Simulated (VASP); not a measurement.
# SrO: thermal expansion, part 2 of 3

Wanted: volume, bulk modulus and heat capacity of SrO against temperature. The start is a cell from a database of measured crystal structures.

VASP 6.6.1; PBEsol; plane waves and PAW (Sr_sv, O).

So far. Step 10 (Static energy at fixed volume, volume scale 0.98): Little changed from the start: no atom moved by 0.005 Å and no cell edge by 0.1 %.

The database entry behind the starting cell differs from later determinations by our own check (about 0.5 % short), so it need not match the best structure at ambient conditions.

### 11. Force constants in the supercell, volume scale 0.98

System of this step: SrO. The cell holds 54 atoms: 27 Sr and 27 O. Cell: a = 10.818 Å, b = 10.818 Å, c = 10.818 Å, α = 60.0°, β = 60.0°, γ = 60.0°. It derives from SrO, repeated 3×3×3.

INCAR reads:

```
SYSTEM = SrO
PREC = Accurate
ENCUT = 520
EDIFF = 1E-07
NELM = 100
ISMEAR = 0
SIGMA = 0.05
LREAL = .FALSE.
ALGO = Normal
GGA = PS
NBANDS = 264
LWAVE = .FALSE.
LCHARG = .FALSE.
KPAR = 4
IBRION = 6
NSW = 1
NFREE = 2
POTIM = 0.015
ISIF = 0
ADDGRID = .TRUE.
```

POSCAR reads:

```
SrO
1.0
    0.0000000000      7.6491435372      7.6491435372
    7.6491435372      0.0000000000      7.6491435372
    7.6491435372      7.6491435372      0.0000000000
Sr O
27 27
Direct
    0.1666666667      0.1666666667      0.1666666667
    0.1666666667      0.1666666667      0.5000000000
    0.1666666667      0.1666666667      0.8333333333
    0.1666666667      0.5000000000      0.1666666667
    0.1666666667      0.5000000000      0.5000000000
    0.1666666667      0.5000000000      0.8333333333
    0.1666666667      0.8333333333      0.1666666667
    0.1666666667      0.8333333333      0.5000000000
    0.1666666667      0.8333333333      0.8333333333
    0.5000000000      0.1666666667      0.1666666667
    0.5000000000      0.1666666667      0.5000000000
    0.5000000000      0.1666666667      0.8333333333
    0.5000000000      0.5000000000      0.1666666667
    0.5000000000      0.5000000000      0.5000000000
    0.5000000000      0.5000000000      0.8333333333
    0.5000000000      0.8333333333      0.1666666667
    0.5000000000      0.8333333333      0.5000000000
    0.5000000000      0.8333333333      0.8333333333
    0.8333333333      0.1666666667      0.1666666667
    0.8333333333      0.1666666667      0.5000000000
    0.8333333333      0.1666666667      0.8333333333
    0.8333333333      0.5000000000      0.1666666667
    0.8333333333      0.5000000000      0.5000000000
    0.8333333333      0.5000000000      0.8333333333
    0.8333333333      0.8333333333      0.1666666667
    0.8333333333      0.8333333333      0.5000000000
    0.8333333333      0.8333333333      0.8333333333
    0.0000000000      0.0000000000      0.0000000000
    0.0000000000      0.0000000000      0.3333333333
    0.0000000000      0.0000000000      0.6666666667
    0.0000000000      0.3333333333      0.0000000000
    0.0000000000      0.3333333333      0.3333333333
    0.0000000000      0.3333333333      0.6666666667
    0.0000000000      0.6666666667      0.0000000000
    0.0000000000      0.6666666667      0.3333333333
    0.0000000000      0.6666666667      0.6666666667
    0.3333333333      0.0000000000      0.0000000000
    0.3333333333      0.0000000000      0.3333333333
    0.3333333333      0.0000000000      0.6666666667
    0.3333333333      0.3333333333      0.0000000000
    0.3333333333      0.3333333333      0.3333333333
    0.3333333333      0.3333333333      0.6666666667
    0.3333333333      0.6666666667      0.0000000000
    0.3333333333      0.6666666667      0.3333333333
    0.3333333333      0.6666666667      0.6666666667
    0.6666666667      0.0000000000      0.0000000000
    0.6666666667      0.0000000000      0.3333333333
    0.6666666667      0.0000000000      0.6666666667
    0.6666666667      0.3333333333      0.0000000000
    0.6666666667      0.3333333333      0.3333333333
    0.6666666667      0.3333333333      0.6666666667
    0.6666666667      0.6666666667      0.0000000000
    0.6666666667      0.6666666667      0.3333333333
    0.6666666667      0.6666666667      0.6666666667
```

KPOINTS reads:

```
Automatic mesh
0
Gamma
2 2 2
0 0 0
```

The projector-augmented-wave data sets are Sr_sv and O (PBE family, release 64).

Run with:

```sh
$ mpirun -np 12 vasp_std
```

It took 14 min on 12 MPI ranks of AMD EPYC 9R45, shared host; peak memory 15 GiB.

Table of vibrational free energy by temperature:

```
temperature (K)  vibrational free energy (meV/atom)
              0                                41.8
             40                                41.7
             80                                40.5
            120                                37.5
            160                                32.5
            200                                25.7
            240                                17.2
            280                                7.31
            360                               -16.3
            400                               -29.8
            440                               -44.3
            480                               -59.6
            520                               -75.8
            560                               -92.7
            600                                -110
            640                                -129
            680                                -148
            720                                -167
            760                                -187
            800                                -208
            840                                -229
            880                                -251
            960                                -295
           1000                                -318
           1040                                -342
           1080                                -366
           1120                                -390
           1160                                -414
           1200                                -439
           1240                                -464
```

### 12. Static energy at fixed volume, volume scale 1.06

System of this step: SrO. It takes space group Fm-3m (No. 225, cubic). The conventional cell has a = 5.235 Å, b = 5.235 Å, c = 5.235 Å, α = 90.00°, β = 90.00°, γ = 90.00°. Nearest to Sr lie 6 O at 2.62 Å. O has 6 Sr at 2.62 Å nearest. Farther neighbours and most contacts between anions are not listed.

INCAR reads:

```
SYSTEM = SrO
PREC = Accurate
ENCUT = 520
EDIFF = 1E-08
NELM = 100
ISMEAR = 0
SIGMA = 0.05
LREAL = .FALSE.
ALGO = Normal
GGA = PS
NBANDS = 14
LORBIT = 11
LWAVE = .FALSE.
LCHARG = .FALSE.
KPAR = 12
IBRION = 2
NSW = 30
ISIF = 4
EDIFFG = -0.002
```

POSCAR reads:

```
SrO
1.0
    0.0000000000      2.6172878298      2.6172878298
    2.6172878298      0.0000000000      2.6172878298
    2.6172878298      2.6172878298      0.0000000000
Sr O
1 1
Direct
    0.5000000000      0.5000000000      0.5000000000
    0.0000000000      0.0000000000      0.0000000000
```

KPOINTS reads:

```
Automatic mesh
0
Gamma
11 11 11
0 0 0
```

Run with:

```sh
$ mpirun -np 12 vasp_std
```

It took 4.2 s on 12 MPI ranks; peak memory 1.9 GiB.

### 13. Force constants in the supercell, volume scale 1.06

System of this step: SrO. The cell holds 54 atoms: 27 Sr and 27 O. Its edges and angles: a = 11.104 Å, b = 11.104 Å, c = 11.104 Å, α = 60.0°, β = 60.0°, γ = 60.0°. It derives from SrO, repeated 3×3×3.

INCAR reads:

```
SYSTEM = SrO
PREC = Accurate
ENCUT = 520
EDIFF = 1E-07
NELM = 100
ISMEAR = 0
SIGMA = 0.05
LREAL = .FALSE.
ALGO = Normal
GGA = PS
NBANDS = 264
LWAVE = .FALSE.
LCHARG = .FALSE.
KPAR = 4
IBRION = 6
NSW = 1
NFREE = 2
POTIM = 0.015
ISIF = 0
ADDGRID = .TRUE.
```

POSCAR reads:

```
SrO
1.0
    0.0000000000      7.8518634894      7.8518634894
    7.8518634894      0.0000000000      7.8518634894
    7.8518634894      7.8518634894      0.0000000000
Sr O
27 27
Direct
    0.1666666667      0.1666666667      0.1666666667
    0.1666666667      0.1666666667      0.5000000000
    0.1666666667      0.1666666667      0.8333333333
    0.1666666667      0.5000000000      0.1666666667
    0.1666666667      0.5000000000      0.5000000000
    0.1666666667      0.5000000000      0.8333333333
    0.1666666667      0.8333333333      0.1666666667
    0.1666666667      0.8333333333      0.5000000000
    0.1666666667      0.8333333333      0.8333333333
    0.5000000000      0.1666666667      0.1666666667
    0.5000000000      0.1666666667      0.5000000000
    0.5000000000      0.1666666667      0.8333333333
    0.5000000000      0.5000000000      0.1666666667
    0.5000000000      0.5000000000      0.5000000000
    0.5000000000      0.5000000000      0.8333333333
    0.5000000000      0.8333333333      0.1666666667
    0.5000000000      0.8333333333      0.5000000000
    0.5000000000      0.8333333333      0.8333333333
    0.8333333333      0.1666666667      0.1666666667
    0.8333333333      0.1666666667      0.5000000000
    0.8333333333      0.1666666667      0.8333333333
    0.8333333333      0.5000000000      0.1666666667
    0.8333333333      0.5000000000      0.5000000000
    0.8333333333      0.5000000000      0.8333333333
    0.8333333333      0.8333333333      0.1666666667
    0.8333333333      0.8333333333      0.5000000000
    0.8333333333      0.8333333333      0.8333333333
    0.0000000000      0.0000000000      0.0000000000
    0.0000000000      0.0000000000      0.3333333333
    0.0000000000      0.0000000000      0.6666666667
    0.0000000000      0.3333333333      0.0000000000
    0.0000000000      0.3333333333      0.3333333333
    0.0000000000      0.3333333333      0.6666666667
    0.0000000000      0.6666666667      0.0000000000
    0.0000000000      0.6666666667      0.3333333333
    0.0000000000      0.6666666667      0.6666666667
    0.3333333333      0.0000000000      0.0000000000
    0.3333333333      0.0000000000      0.3333333333
    0.3333333333      0.0000000000      0.6666666667
    0.3333333333      0.3333333333      0.0000000000
    0.3333333333      0.3333333333      0.3333333333
    0.3333333333      0.3333333333      0.6666666667
    0.3333333333      0.6666666667      0.0000000000
    0.3333333333      0.6666666667      0.3333333333
    0.3333333333      0.6666666667      0.6666666667
    0.6666666667      0.0000000000      0.0000000000
    0.6666666667      0.0000000000      0.3333333333
    0.6666666667      0.0000000000      0.6666666667
    0.6666666667      0.3333333333      0.0000000000
    0.6666666667      0.3333333333      0.3333333333
    0.6666666667      0.3333333333      0.6666666667
    0.6666666667      0.6666666667      0.0000000000
    0.6666666667      0.6666666667      0.3333333333
    0.6666666667      0.6666666667      0.6666666667
```

KPOINTS reads:

```
Automatic mesh
0
Gamma
2 2 2
0 0 0
```

Run with:

```sh
$ mpirun -np 12 vasp_std
```

Run time: 17 min. Hardware: 12 MPI ranks; peak memory 16 GiB.

Table of vibrational free energy by temperature:

temperature (K), vibrational free energy (meV/atom) and a bar from the least value:
```
        0         37 ##############################
       40         36 ##############################
      120         31 ##############################
      160         25 #############################
      240          8 ############################
      280         -4 ############################
      360        -30 ##########################
      400        -45 ##########################
      480        -77 ########################
      520        -95 #######################
      600       -132 #####################
      640       -152 ####################
      720       -193 #################
      760       -214 ################
      840       -259 ##############
      880       -282 ############
      960       -330 ##########
     1000       -354 ########
     1080       -404 ######
     1120       -429 ####
     1200       -482 #
     1240       -508
```

### 14. Static energy at fixed volume, volume scale 1.08

System of this step: SrO. Symmetry: Fm-3m, No. 225, cubic system. Conventional cell: a = 5.267 Å, b = 5.267 Å, c = 5.267 Å, α = 90.00°, β = 90.00°, γ = 90.00°. Nearest to Sr lie 6 O at 2.63 Å. Nearest to O lie 6 Sr at 2.63 Å. Farther neighbours and most contacts between anions are not listed.

INCAR reads:

```
SYSTEM = SrO
PREC = Accurate
ENCUT = 520
EDIFF = 1E-08
NELM = 100
ISMEAR = 0
SIGMA = 0.05
LREAL = .FALSE.
ALGO = Normal
GGA = PS
NBANDS = 14
LORBIT = 11
LWAVE = .FALSE.
LCHARG = .FALSE.
KPAR = 12
IBRION = 2
NSW = 30
ISIF = 4
EDIFFG = -0.002
```

POSCAR reads:

```
SrO
1.0
    0.0000000000      2.6336463034      2.6336463034
    2.6336463034      0.0000000000      2.6336463034
    2.6336463034      2.6336463034      0.0000000000
Sr O
1 1
Direct
    0.5000000000      0.5000000000      0.5000000000
    0.0000000000      0.0000000000      0.0000000000
```

KPOINTS reads:

```
Automatic mesh
0
Gamma
11 11 11
0 0 0
```

Run with:

```sh
$ mpirun -np 12 vasp_std
```

The job ended after 3.8 s (12 MPI ranks; peak memory 1.9 GiB).

### 15. Comparing the runs

Times are for 12 MPI ranks of AMD EPYC 9R45, shared host. The series side by side:

```
no.  volume scale  energy at zero smearing (eV)  pressure (GPa)   time  memory (GiB)
  1          0.98                        -12.64           1.986  3.8 s           1.9
  2             1                        -12.64        -4.36e-6  3.8 s           1.9
  3          1.02                        -12.64          -1.777  3.8 s           1.8
  4          1.04                        -12.63          -3.366    4 s           1.9
  5          1.06                        -12.61          -4.788  4.2 s           1.9
  6          1.08                        -12.59          -6.060  3.8 s           1.9
```

### 16. Force constants in the supercell, volume scale 1.08

System of this step: SrO. The cell holds 54 atoms: 27 Sr and 27 O. Its edges and angles: a = 11.174 Å, b = 11.174 Å, c = 11.174 Å, α = 60.0°, β = 60.0°, γ = 60.0°. It derives from SrO, repeated 3×3×3.

INCAR reads:

```
SYSTEM = SrO
PREC = Accurate
ENCUT = 520
EDIFF = 1E-07
NELM = 100
ISMEAR = 0
SIGMA = 0.05
LREAL = .FALSE.
ALGO = Normal
GGA = PS
NBANDS = 264
LWAVE = .FALSE.
LCHARG = .FALSE.
KPAR = 4
IBRION = 6
NSW = 1
NFREE = 2
POTIM = 0.015
ISIF = 0
ADDGRID = .TRUE.
```

POSCAR reads:

```
SrO
1.0
    0.0000000000      7.9009389102      7.9009389102
    7.9009389102      0.0000000000      7.9009389102
    7.9009389102      7.9009389102      0.0000000000
Sr O
27 27
Direct
    0.1666666667      0.1666666667      0.1666666667
    0.1666666667      0.1666666667      0.5000000000
    0.1666666667      0.1666666667      0.8333333333
    0.1666666667      0.5000000000      0.1666666667
    0.1666666667      0.5000000000      0.5000000000
    0.1666666667      0.5000000000      0.8333333333
    0.1666666667      0.8333333333      0.1666666667
    0.1666666667      0.8333333333      0.5000000000
    0.1666666667      0.8333333333      0.8333333333
    0.5000000000      0.1666666667      0.1666666667
    0.5000000000      0.1666666667      0.5000000000
    0.5000000000      0.1666666667      0.8333333333
    0.5000000000      0.5000000000      0.1666666667
    0.5000000000      0.5000000000      0.5000000000
    0.5000000000      0.5000000000      0.8333333333
    0.5000000000      0.8333333333      0.1666666667
    0.5000000000      0.8333333333      0.5000000000
    0.5000000000      0.8333333333      0.8333333333
    0.8333333333      0.1666666667      0.1666666667
    0.8333333333      0.1666666667      0.5000000000
    0.8333333333      0.1666666667      0.8333333333
    0.8333333333      0.5000000000      0.1666666667
    0.8333333333      0.5000000000      0.5000000000
    0.8333333333      0.5000000000      0.8333333333
    0.8333333333      0.8333333333      0.1666666667
    0.8333333333      0.8333333333      0.5000000000
    0.8333333333      0.8333333333      0.8333333333
    0.0000000000      0.0000000000      0.0000000000
    0.0000000000      0.0000000000      0.3333333333
    0.0000000000      0.0000000000      0.6666666667
    0.0000000000      0.3333333333      0.0000000000
    0.0000000000      0.3333333333      0.3333333333
    0.0000000000      0.3333333333      0.6666666667
    0.0000000000      0.6666666667      0.0000000000
    0.0000000000      0.6666666667      0.3333333333
    0.0000000000      0.6666666667      0.6666666667
    0.3333333333      0.0000000000      0.0000000000
    0.3333333333      0.0000000000      0.3333333333
    0.3333333333      0.0000000000      0.6666666667
    0.3333333333      0.3333333333      0.0000000000
    0.3333333333      0.3333333333      0.3333333333
    0.3333333333      0.3333333333      0.6666666667
    0.3333333333      0.6666666667      0.0000000000
    0.3333333333      0.6666666667      0.3333333333
    0.3333333333      0.6666666667      0.6666666667
    0.6666666667      0.0000000000      0.0000000000
    0.6666666667      0.0000000000      0.3333333333
    0.6666666667      0.0000000000      0.6666666667
    0.6666666667      0.3333333333      0.0000000000
    0.6666666667      0.3333333333      0.3333333333
    0.6666666667      0.3333333333      0.6666666667
    0.6666666667      0.6666666667      0.0000000000
    0.6666666667      0.6666666667      0.3333333333
    0.6666666667      0.6666666667      0.6666666667
```

KPOINTS reads:

```
Automatic mesh
0
Gamma
2 2 2
0 0 0
```

Run with:

```sh
$ mpirun -np 12 vasp_std
```

Elapsed: 17 min, on 12 MPI ranks; peak memory 17 GiB.

### 17. Side by side

Times are for 12 MPI ranks of AMD EPYC 9R45, shared host. The series side by side:

```
no.  volume scale  free energy 300 (meV/atom)  zero point energy (meV/atom)  highest frequency (cm⁻¹)    time  memory (GiB)
  1          0.98                       1.841                         41.78                     479.0  14 min            15
  2             1                     -0.9454                         40.43                     468.6  15 min            17
  3          1.02                      -3.763                         39.12                     458.7  15 min            16
  4          1.04                      -6.663                         37.84                     449.0  16 min            16
  5          1.06                      -9.693                         36.56                     439.6  17 min            16
  6          1.08                      -12.77                         35.33                     430.8  17 min            17
```

[end of part 2 of 3]

[Lines on the potential files, build, host, timing and source positions are cut from VASP's logs without a mark.]

[Logs are printed without paths, hosts, clocks, repeated set-up lines and the standing remarks that a program may print on its own settings, such as how far it seeks lower states.]

[Hosts, paths, dates, database ids (printed as entryN), source tags and the programs' standing remarks are cut or masked in the printed files.]

[In band tables of VASP the shares of atoms and orbitals are scaled to a sum of 1 inside the atoms' spheres.]
